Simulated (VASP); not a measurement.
Set up this calculation in VASP 6.6.1, as the native input.

```yaml
Task: single point
Functional: PBE
Potentials_or_basis: VASP PAW PBE potentials, release 64 (Si, Rh_pv)
Cutoff: 520 eV
k_mesh: 6 × 6 × 6
Occupations: gaussian, width 0.1 eV
Spin: no spin polarisation
Dipole_correction: no
Further_INCAR_settings: ALGO = Normal; EDIFF = 1e-06; NBANDS = 16
```

The structure of SiRh lies in POSCAR:

```
SiRh
1.0
    2.9830080000      0.0000000000      0.0000000000
    0.0000000000      2.9830080000      0.0000000000
    0.0000000000      0.0000000000      2.9830080000
Si Rh
1 1
Direct
    0.5000000000      0.5000000000      0.5000000000
    0.0000000000      0.0000000000      0.0000000000
```

One way to write it, as run:

INCAR

```
ALGO = Normal
EDIFF = 1E-6
ENCUT = 520
GGA = PE
ISIF = 2
ISMEAR = 0
LASPH = True
LCHARG = False
LREAL = False
LWAVE = False
NBANDS = 16
NELM = 100
PREC = Accurate
SIGMA = 0.1
```

KPOINTS

```
k-points
0
Gamma
  6 6 6
```

Potentials or basis: VASP PAW PBE potentials, release 64 (Si, Rh_pv).

Command:

```sh
$ cat potpaw_PBE.64/Si/POTCAR potpaw_PBE.64/Rh_pv/POTCAR > POTCAR
$ mpirun -np 1 vasp_std > vasp.out
```

It gave:

The pressure is -0.9 GPa and the band gap on the k mesh is zero (an odd number of electrons rules out a gap without spin polarisation).

It took 3.1 s on 1 thread of Intel(R) Xeon(R) 6975P-C (Granite Rapids), on a shared host, peak memory 0.14 GiB.
